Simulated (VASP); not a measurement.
# Nd2CoSi3: single point with PBE

Crystal: Nd2CoSi3.

```xyz
6
Lattice="4.0328 0.0000 0.0000 -2.0164 3.4925 0.0000 0.0000 0.0000 8.5275" Properties=species:S:1:pos:R:3 pbc="T T T"
Nd    0.0000    2.3283    6.4239
Nd    0.0000    2.3283    2.1036
Co    2.0164    1.1642    0.0000
Si    0.0000    0.0000    4.2638
Si    0.0000    0.0000    0.0000
Si    2.0164    1.1642    4.2638
```

The cell comes from a database or a generator and needn't be the stable form of this composition.

| Property | Result |
| --- | --- |
| Program | VASP 6.6.1 |
| Task | single point |
| Functional | PBE |
| Potentials or basis | VASP PAW PBE potentials, release 64 (Nd, Co, Si) |
| Cutoff | 520 eV |
| k mesh | 8 × 8 × 3 |
| Occupations | fermi-dirac, width 0.05 eV |
| Spin | collinear spin, ferromagnetic start |
| Starting moments | [3.0, 3.0, 2.0, 0.0, 0.0, 0.0] μB |

| Property | Result |
| --- | --- |
| Pressure | -1.0 GPa |
| Largest force | 0.239 eV/Å |
| Band gap on the k mesh | none (metal or under the smearing width) |
| Net moment | 6.63 μB per cell |
| Site moments | Nd +3.04; Co -0.21; Si -0.01 μB |
| Valence electrons inside the program's atomic spheres | Nd 11.14; Co 8.28; Si 1.67, 1.68 |

Forces in eV/Å, atoms in the order of the input:
```
Nd   0.000  0.000  0.239
Nd   0.000  0.000 -0.239
Co   0.000  0.000  0.000
Si   0.000  0.000  0.000
Si   0.000  0.000  0.000
Si   0.000  0.000  0.000
```

Stress tensor (GPa, compression positive):
```
-0.93  0.00  0.00
 0.00 -0.93  0.00
 0.00  0.00 -1.20
```

Levels at points of the mesh, in eV from the Fermi level:
Spin up:
| k point | band 27 | band 28 | band 29 | band 30 | band 31 | band 32 |
| --- | --- | --- | --- | --- | --- | --- |
| (0.00, 0.00, 0.00) | 0.07 | 0.07 | 0.11 | 0.11 | 0.53 | 0.61 |
| (0.50, 0.00, 0.00) | -0.10 | -0.07 | -0.06 | 0.11 | 0.26 | 0.56 |
Spin down:
```tsv
k point	band 19	band 20	band 21	band 22	band 23	band 24
(0.00, 0.00, 0.00)	-0.85	-0.32	0.38	0.38	0.49	1.49
(0.50, 0.00, 0.00)	-1.18	-1.12	-0.72	-0.26	0.42	1.63
```

It took 19 min on 1 thread of AMD EPYC 7R13 Processor (Zen 3), with other jobs on the host, peak memory 0.34 GiB.

Caveat: the magnetic or orbital state may not be the lowest; spin-orbit coupling is left out, which moves the levels of the heavy elements; without U or exact exchange the f levels are misplaced, which can close gaps and shift moments and volumes. The state reached can hang on the start; a lower one may exist.
